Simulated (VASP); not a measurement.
# Sn2Ir (Fm-3m) in VASP: a series of runs

One crystal, Sn2Ir, is run at these levels: PBE; tasks: single point, relaxation of cell and atoms.

Program: VASP 6.6.1. These are calculated values, not measurements. Logs are shortened: lines on timing, memory, paths and dates and some standing lists are left out, and cuts for length are marked.

### Step 1. The crystal as given

It takes space group Fm-3m (No. 225, cubic). Conventional cell: a = 6.367 Å, b = 6.367 Å, c = 6.367 Å, α = 90.00°, β = 90.00°, γ = 90.00°. Sn (site symmetry -43m) has 4 Ir at 2.76 Å as nearest neighbours. Around Ir (site symmetry m-3m) lie 8 Sn at 2.76 Å.

The cell comes from a database or a generator and needn't be the stable form of this composition.

### Step 2. Single point, PBE

Contents of INCAR:

```
PREC = Accurate ; ENCUT = 520
EDIFF = 1E-7 ; ISMEAR = 0
SIGMA = 0.1 ; LREAL = False
LASPH = True ; NELM = 100
ALGO = Normal ; ISIF = 2
LWAVE = False ; LCHARG = False
GGA = PE ; NBANDS = 26
```

Contents of KPOINTS:

```
Automatic mesh
0
Gamma
  6 6 6
```

Contents of POSCAR:

```
Sn2Ir
1.0
    0.0000000000      3.1835250000      3.1835250000
    3.1835250000      0.0000000000      3.1835250000
    3.1835250000      3.1835250000      0.0000000000
Sn Ir
2 1
Direct
    0.7500000000      0.7500000000      0.7500000000
    0.2500000000      0.2500000000      0.2500000000
    0.0000000000      0.0000000000      0.0000000000
```

Potentials or basis: VASP PAW PBE potentials, release 64 (Sn_d, Ir).

Started as:

```sh
$ cat potpaw_PBE.64/Sn_d/POTCAR potpaw_PBE.64/Ir/POTCAR > POTCAR
$ mpirun -np 1 vasp_std > vasp.out
```

OUTCAR:

```text
PREC = Accurate
   ENCUT = 520
   EDIFF = 1E-7
   ISMEAR = 0
   LREAL = False
   LASPH = True
   NELM = 100
   ISIF = 2
   GGA = PE

 ion  position               nearest neighbor table
   1  0.750  0.750  0.750-   3 2.76   3 2.76   3 2.76   3 2.76   2 3.18   2 3.18   2 3.18   2 3.18
                             2 3.18   2 3.18
   2  0.250  0.250  0.250-   3 2.76   3 2.76   3 2.76   3 2.76   1 3.18   1 3.18   1 3.18   1 3.18
                             1 3.18   1 3.18
   3  0.000  0.000  0.000-   1 2.76   2 2.76   1 2.76   1 2.76   1 2.76   2 2.76   2 2.76   2 2.76

  LATTYP: Found a face centered cubic cell.
 ALAT       =     6.3670500000

  Lattice vectors:

 A1 = (   0.0000000000,   3.1835250000,   3.1835250000)
 A2 = (   3.1835250000,   0.0000000000,   3.1835250000)
 A3 = (   3.1835250000,   3.1835250000,   0.0000000000)

Analysis of symmetry for initial positions (statically):
=====================================================================
 Subroutine PRICEL returns:
 Original cell was already a primitive cell.

 Routine SETGRP: Setting up the symmetry group for a
 face centered cubic supercell.

 Subroutine GETGRP returns: Found 48 space group operations
 (whereof 48 operations were pure point group operations)
 out of a pool of 48 trial point group operations.

The static configuration has the point symmetry O_h .

Analysis of symmetry for dynamics (positions and initial velocities):
=====================================================================
 Subroutine PRICEL returns:
 Original cell was already a primitive cell.

 Routine SETGRP: Setting up the symmetry group for a
 face centered cubic supercell.

 Subroutine GETGRP returns: Found 48 space group operations
 (whereof 48 operations were pure point group operations)
 out of a pool of 48 trial point group operations.

The dynamic configuration has the point symmetry O_h .

 Subroutine INISYM returns: Found 48 space group operations
 (whereof 48 operations are pure point group operations),
 and found     1 'primitive' translations

----------------------------------------------------------------------------------------

                                     Primitive cell

  volume of cell :      64.5290

[... 75 lines left out ...]
   ISPIN  =      1    spin polarized calculation?
   LNONCOLLINEAR =      F non collinear calculations
   LSORBIT =      F    spin-orbit coupling
   LASPH  =      T    aspherical Exc in radial PAW
   ENCUT  =  520.0 eV  38.22 Ry    6.18 a.u.   8.37  8.37  8.37*2*pi/ulx,y,z
   NELM   =    100;   NELMIN=  2; NELMDL= -5     # of ELM steps
   EDIFF  = 0.1E-06   stopping-criterion for ELM
   LREAL  =      F    real-space projection
   EDIFFG = 0.1E-05   stopping-criterion for IOM
   NSW    =      0    number of steps for IOM
   IBRION =     -1    ionic relax: 0-MD 1-quasi-New 2-CG
   NFREE  =      0    steps in history (QN), initial steepest desc. (CG)
   ISIF   =      2    stress and relaxation
   ISYM   =      2    0-nonsym 1-usesym 2-fastsym
   POTIM  = 0.5000    time-step for ionic-motion
   TEBEG  =    0.0;   TEEND  =   0.0 temperature during run
   PSTRESS=    0.0 pullay stress
   NELECT =      37.0000    total number of electrons
   NUPDOWN=      -1.0000    fix difference up-down
   EMIN   =  10.00;   EMAX   =-10.00  energy-range for DOS
   EFERMI =   0.00;   METHOD = LEGACY
   ISMEAR =     0;   SIGMA  =   0.10  broadening in eV -4-tet -1-fermi 0-gaus
   EFERMI_NEDOS =   21; number of points for ismear=-14 and -15
   IALGO  =     38    algorithm
   IMIX   =      4    mixing-type and parameters
     AMIX     =   0.40;   BMIX     =  1.00
     AMIX_MAG =   1.60;   BMIX_MAG =  1.00
  volume/ion in A,a.u.               =      21.51       145.15
  Fermi-wavevector in a.u.,A,eV,Ry     =   1.360057  2.570135 25.167449  1.849755
  Thomas-Fermi vector in A             =   2.486752
   LORBIT       =      0    0 simple, 1 ext, 2 COOP (PROOUT), +10 PAW based schemes
   GGA     = PE    functional components
   LHFCALC =     F    Hartree Fock is set to
   AEXX    =    0.0000 exact exchange contribution
   IVDW    =     0    specifies the selected vdW correction
   LEPSILON=     F    determine dielectric tensor
   LRPA    =     F    only Hartree local field effects (RPA)
 non-spin polarized calculation
 Gauss-broadening in eV      SIGMA  =   0.10
  energy-cutoff  :      520.00
  volume of cell :       64.53
 maximum number of plane-waves:      1807
 NGX is ok and might be reduce to    36
   NGX = 17   NGY = 17   NGZ = 17

 number of electron      37.0000004 magnetization

 Free energy of the ion-electron system (eV)
  ---------------------------------------------------
  ext. energy  EPLUGINS =         0.00000000
  ---------------------------------------------------
  free energy    TOTEN  =       -17.36458582 eV

  energy without entropy =      -17.35116995  energy(sigma->0) =      -17.35787788

 E-fermi :   8.8803     XC(G=0): -11.2693

 val. band max:        8.8623025377   @ k =   0.3333   0.1667   0.0000
 cond. band min:       8.9026067580   @ k =   0.3333   0.1667   0.0000
 fundamental gap:      0.0403042204
 Fermi energy:         8.8802965515

 k-point     1 :       0.0000    0.0000    0.0000
  band No.  band energies     occupation
      1     -12.6753      2.00000
      2     -12.6753      2.00000
      3     -12.5641      2.00000
      4     -12.5641      2.00000
      5     -12.5641      2.00000
      6     -12.4099      2.00000
[... 453 lines left out ...]
     25      18.2045      0.00000
     26      19.3597      0.00000

------------------------ aborting loop because EDIFF is reached ----------------------------------------

  FORCE on cell =-STRESS in cart. coord.  units (eV):
  Direction    XX          YY          ZZ          XY          YZ          ZX
  --------------------------------------------------------------------------------------
  -------------------------------------------------------------------------------------
  Total        1.4962119      1.4962119      1.4962119      0.0000000     -0.0000000      0.0000000
  in kB       37.1491505     37.1491505     37.1491505      0.0000000     -0.0000000      0.0000000
  external PRESSURE =      37.1491505 kB  Pullay stress =       0.0000000 kB

 VOLUME and BASIS-vectors are now :
 -----------------------------------------------------------------------------
  energy-cutoff  :      520.00
  volume of cell :       64.53
      direct lattice vectors                 reciprocal lattice vectors
     0.000000000  3.183525000  3.183525000    -0.157058606  0.157058606  0.157058606
     3.183525000  0.000000000  3.183525000     0.157058606 -0.157058606  0.157058606
     3.183525000  3.183525000  0.000000000     0.157058606  0.157058606 -0.157058606

 POSITION                                       TOTAL-FORCE (eV/Angst)
 -----------------------------------------------------------------------------------
      4.77529      4.77529      4.77529         0.000000      0.000000      0.000000
      1.59176      1.59176      1.59176        -0.000000     -0.000000     -0.000000
      0.00000      0.00000      0.00000         0.000000     -0.000000      0.000000
 -----------------------------------------------------------------------------------
    total drift:                                0.000000      0.000000      0.000000

  FREE ENERGIE OF THE ION-ELECTRON SYSTEM (eV)
  ---------------------------------------------------
  free  energy   TOTEN  =       -17.3645858187 eV

  energy  without entropy=      -17.3511699491  energy(sigma->0) =      -17.35787788
```

Run time: 17 s. Hardware: 1 thread of Intel Xeon 6975P-C (Granite Rapids), shared host; peak memory 0.2 GiB.

Results:

* Free energy: -17.3646 eV
* Pressure: 3.7 GPa
* Band gap on the k mesh: none (metal or under the smearing width)

Levels at points of the mesh, in eV from the Fermi level:
```csv
k point,band 16,band 17,band 18,band 19,band 20,band 21,band 22,band 23
"(0.00, 0.00, 0.00)",-2.14,-2.14,3.55,3.55,3.55,3.86,3.86,3.86
"(0.50, 0.00, 0.00)",-2.06,-2.06,-0.06,-0.06,1.31,2.50,4.10,4.10
"(0.50, 0.50, 0.00)",-2.47,-2.47,-2.18,-1.97,1.23,3.34,8.08,8.08
```

Spin-orbit coupling is left out, which matters for the levels of Ir.

### Step 3. Single point, PBE

This run uses another cell than the first one, of 22.29 Å³/atom, 1.036 times its volume.

Contents of INCAR:

```
PREC     = Accurate       # precision mode
ENCUT    = 520            # plane-wave cutoff, eV
EDIFF    = 1E-7           # SCF threshold, eV
ISMEAR   = 0              # smearing method
SIGMA    = 0.1            # smearing width, eV
LREAL    = False          # projectors in reciprocal space
LASPH    = True           # aspherical terms in the spheres
NELM     = 100            # most SCF steps
ALGO     = Normal         # electronic algorithm
ISIF     = 2              # what is computed and relaxed
LWAVE    = False          # write WAVECAR
LCHARG   = False          # write CHGCAR
GGA      = PE             # functional
NBANDS   = 26             # bands
```

KPOINTS is that of step 2.

Contents of POSCAR:

```
Sn2Ir
1.0
    0.0000000000      3.2214825227      3.2214825227
    3.2214825227      0.0000000000      3.2214825227
    3.2214825227      3.2214825227      0.0000000000
Sn Ir
2 1
Direct
    0.7500000000      0.7500000000      0.7500000000
    0.2500000000      0.2500000000      0.2500000000
    0.0000000000      0.0000000000      0.0000000000
```

Potentials or basis: VASP PAW PBE potentials, release 64 (Sn_d, Ir).

Started as:

```sh
$ cat potpaw_PBE.64/Sn_d/POTCAR potpaw_PBE.64/Ir/POTCAR > POTCAR
$ mpirun -np 1 vasp_std > vasp.out
```

Run time: 16 s. Hardware: 1 thread of Intel Xeon 6975P-C (Granite Rapids), shared host; peak memory 0.2 GiB.

It converged, with:

```yaml
Free_energy: -17.3885 eV
Pressure: -0.4 GPa
Band_gap_on_the_k_mesh: none (metal or under the smearing width)
```

Levels at points of the mesh, in eV from the Fermi level:
| k point | band 15 | band 16 | band 17 | band 18 | band 19 | band 20 | band 21 | band 22 | band 23 | band 24 |
| --- | --- | --- | --- | --- | --- | --- | --- | --- | --- | --- |
| (0.00, 0.00, 0.00) | -2.43 | -2.00 | -2.00 | 3.46 | 3.46 | 3.46 | 3.73 | 3.73 | 3.73 | 4.57 |
| (0.50, 0.00, 0.00) | -2.76 | -1.92 | -1.92 | -0.03 | -0.03 | 1.28 | 2.29 | 3.99 | 3.99 | 8.69 |
| (0.50, 0.50, 0.00) | -2.77 | -2.33 | -2.33 | -2.07 | -1.83 | 1.11 | 3.30 | 7.82 | 7.82 | 8.03 |

The run has no spin-orbit coupling, so splittings on Ir are missing.

### Step 4. Relaxation of cell and atoms, PBE

Contents of INCAR:

```
SYSTEM = Sn2Ir
ALGO = Normal ; EDIFF = 1E-7
EDIFFG = -0.04 ; ENCUT = 600
GGA = PE ; IBRION = 2
ISIF = 3 ; ISMEAR = 0
LASPH = .True. ; LCHARG = .False.
LREAL = .False. ; LWAVE = .False.
NELM = 100 ; NSW = 60
PREC = Accurate ; SIGMA = 0.1
```

Contents of KPOINTS:

```
k-points
0
Gamma
  6 6 6
  0 0 0
```

Contents of POSCAR:

```
Sn2Ir
1.0
    0.0000000000      3.1835250000      3.1835250000
    3.1835250000      0.0000000000      3.1835250000
    3.1835250000      3.1835250000      0.0000000000
Sn Ir
2 1
Direct
    0.7500000000      0.7500000000      0.7500000000
    0.2500000000      0.2500000000      0.2500000000
    0.0000000000      0.0000000000      0.0000000000
```

Potentials or basis: VASP PAW PBE potentials, release 64 (Sn_d, Ir).

Started as:

```sh
$ cat potpaw_PBE.64/Sn_d/POTCAR potpaw_PBE.64/Ir/POTCAR > POTCAR
$ mpirun -np 1 vasp_std > vasp.out
```

OUTCAR:

```text
SYSTEM = Sn2Ir
   EDIFF = 1E-7
   EDIFFG = -0.04
   ENCUT = 600
   GGA = PE
   IBRION = 2
   ISIF = 3
   ISMEAR = 0
   LASPH = .True.
   LREAL = .False.
   NELM = 100
   NSW = 60
   PREC = Accurate

 ion  position               nearest neighbor table
   1  0.750  0.750  0.750-   3 2.76   3 2.76   3 2.76   3 2.76   2 3.18   2 3.18   2 3.18   2 3.18
                             2 3.18   2 3.18
   2  0.250  0.250  0.250-   3 2.76   3 2.76   3 2.76   3 2.76   1 3.18   1 3.18   1 3.18   1 3.18
                             1 3.18   1 3.18
   3  0.000  0.000  0.000-   1 2.76   2 2.76   1 2.76   1 2.76   1 2.76   2 2.76   2 2.76   2 2.76

  LATTYP: Found a face centered cubic cell.
 ALAT       =     6.3670500000

  Lattice vectors:

 A1 = (   0.0000000000,   3.1835250000,   3.1835250000)
 A2 = (   3.1835250000,   0.0000000000,   3.1835250000)
 A3 = (   3.1835250000,   3.1835250000,   0.0000000000)

Analysis of symmetry for initial positions (statically):
=====================================================================
 Subroutine PRICEL returns:
 Original cell was already a primitive cell.

[... 151 lines left out ...]
   NGX = 17   NGY = 17   NGZ = 17

--------------------------------------- Ionic step        1  -------------------------------------------

 number of electron      37.0000004 magnetization

 Free energy of the ion-electron system (eV)
  ---------------------------------------------------
  ext. energy  EPLUGINS =         0.00000000
  ---------------------------------------------------
  free energy    TOTEN  =       -17.36477824 eV

  energy without entropy =      -17.35135971  energy(sigma->0) =      -17.35806897

------------------------ aborting loop because EDIFF is reached ----------------------------------------

  FORCE on cell =-STRESS in cart. coord.  units (eV):
  Direction    XX          YY          ZZ          XY          YZ          ZX
  --------------------------------------------------------------------------------------
  -------------------------------------------------------------------------------------
  Total        1.5190748      1.5190748      1.5190748      0.0000000      0.0000000      0.0000000
  in kB       37.7168094     37.7168094     37.7168094      0.0000000      0.0000000      0.0000000
  external PRESSURE =      37.7168094 kB  Pullay stress =       0.0000000 kB
[... 61 lines left out ...]
--------------------------------------- Ionic step        3  -------------------------------------------

 number of electron      37.0000011 magnetization

 Free energy of the ion-electron system (eV)
  ---------------------------------------------------
  ext. energy  EPLUGINS =         0.00000000
  ---------------------------------------------------
  free energy    TOTEN  =       -17.38861367 eV

  energy without entropy =      -17.37445347  energy(sigma->0) =      -17.38153357

 E-fermi :   8.4357     XC(G=0): -11.1022

 val. band max:        8.4174661969   @ k =   0.3333   0.1667   0.0000
 cond. band min:       8.4491284846   @ k =   0.3333   0.1667   0.0000
 fundamental gap:      0.0316622877
 Fermi energy:         8.4356616196

 k-point     1 :       0.0000    0.0000    0.0000
  band No.  band energies     occupation
      1     -13.0639      2.00000
      2     -13.0639      2.00000
      3     -12.9633      2.00000
      4     -12.9633      2.00000
      5     -12.9633      2.00000
      6     -12.8242      2.00000
[... 419 lines left out ...]
  FREE ENERGIE OF THE ION-ELECTRON SYSTEM (eV)
  ---------------------------------------------------
  free  energy   TOTEN  =       -17.3886136725 eV

  energy  without entropy=      -17.3744534742  energy(sigma->0) =      -17.38153357

 reached required accuracy - stopping structural energy minimisation
```

OSZICAR:

```text
N       E                     dE             d eps       ncg     rms          rms(c)
DAV:   1     0.365565593316E+03    0.36557E+03   -0.20191E+04   718   0.275E+03
DAV:   2     0.241426529039E+02   -0.34142E+03   -0.33560E+03   704   0.615E+02
DAV:   3    -0.163646871560E+02   -0.40507E+02   -0.39816E+02   830   0.198E+02
[... 32 lines left out ...]
DAV:   7    -0.173886114990E+02    0.58617E-05   -0.30092E-05   752   0.601E-02    0.998E-03
DAV:   8    -0.173886139837E+02   -0.24847E-05   -0.56146E-06   950   0.225E-02    0.367E-03
DAV:   9    -0.173886140902E+02   -0.10654E-06   -0.86367E-07   600   0.767E-03    0.873E-04
DAV:  10    -0.173886137480E+02    0.34226E-06   -0.43850E-08   532   0.275E-03    0.486E-04
DAV:  11    -0.173886136725E+02    0.75458E-07   -0.14526E-08   382   0.173E-03
   3 F= -.17388614E+02 E0= -.17381534E+02  d E =-.238354E-01
```

Run time: 43 s. Hardware: 1 thread of Intel Xeon 6975P-C (Granite Rapids), shared host; peak memory 0.22 GiB.

Results:

* Free energy: -17.3886 eV
* Relaxed volume: 22.22 Å³/atom
* Relaxed cell: a = 4.551 Å, b = 4.551 Å, c = 4.551 Å, α = 60.00°, β = 60.00°, γ = 60.00°
* Space group after relaxing (to 0.05 Å): Fm-3m (No. 225)
* Energy gained by relaxing: 7.9 meV/atom
* Ionic steps: 3
* Pressure after relaxing: 0.0 GPa
* Band gap on the k mesh: none (metal or under the smearing width)

Step by step:
| step | energy change (eV) | largest force (eV/Å) | pressure (GPa) | volume (Å³) |
| --- | --- | --- | --- | --- |
| 1 | 0.0000 | 0.0000 | 3.77 | 64.53 |
| 2 | 0.0112 | 0.0000 | -3.92 | 69.37 |
| 3 | -0.0238 | 0.0000 | -0.02 | 66.65 |

Final structure:
```
CELL_PARAMETERS angstrom
0.00000 3.21798 3.21798
3.21798 0.00000 3.21798
3.21798 3.21798 0.00000
ATOMIC_POSITIONS crystal
Sn 0.75000 0.75000 0.75000
Sn 0.25000 0.25000 0.25000
Ir 0.00000 0.00000 0.00000
```

### Step 5. The runs side by side

| task | cell | cutoff (eV) | gap on the mesh (eV) | pressure (GPa) |
| --- | --- | --- | --- | --- |
| single point | Fm-3m, 21.51 Å³/atom | 520 | none | 3.7 |
| single point | Fm-3m, 22.29 Å³/atom | 520 | none | -0.4 |
| relaxation of cell and atoms | relaxed | 600 | none | 0.0 |

Alike in all rows: level PBE; potentials or basis VASP PAW PBE potentials, release 64 (Sn_d, Ir); no spin polarisation; k mesh 6 × 6 × 6; smearing gaussian 0.1 eV.

Absolute energies hang on the potentials; compare differences alone.
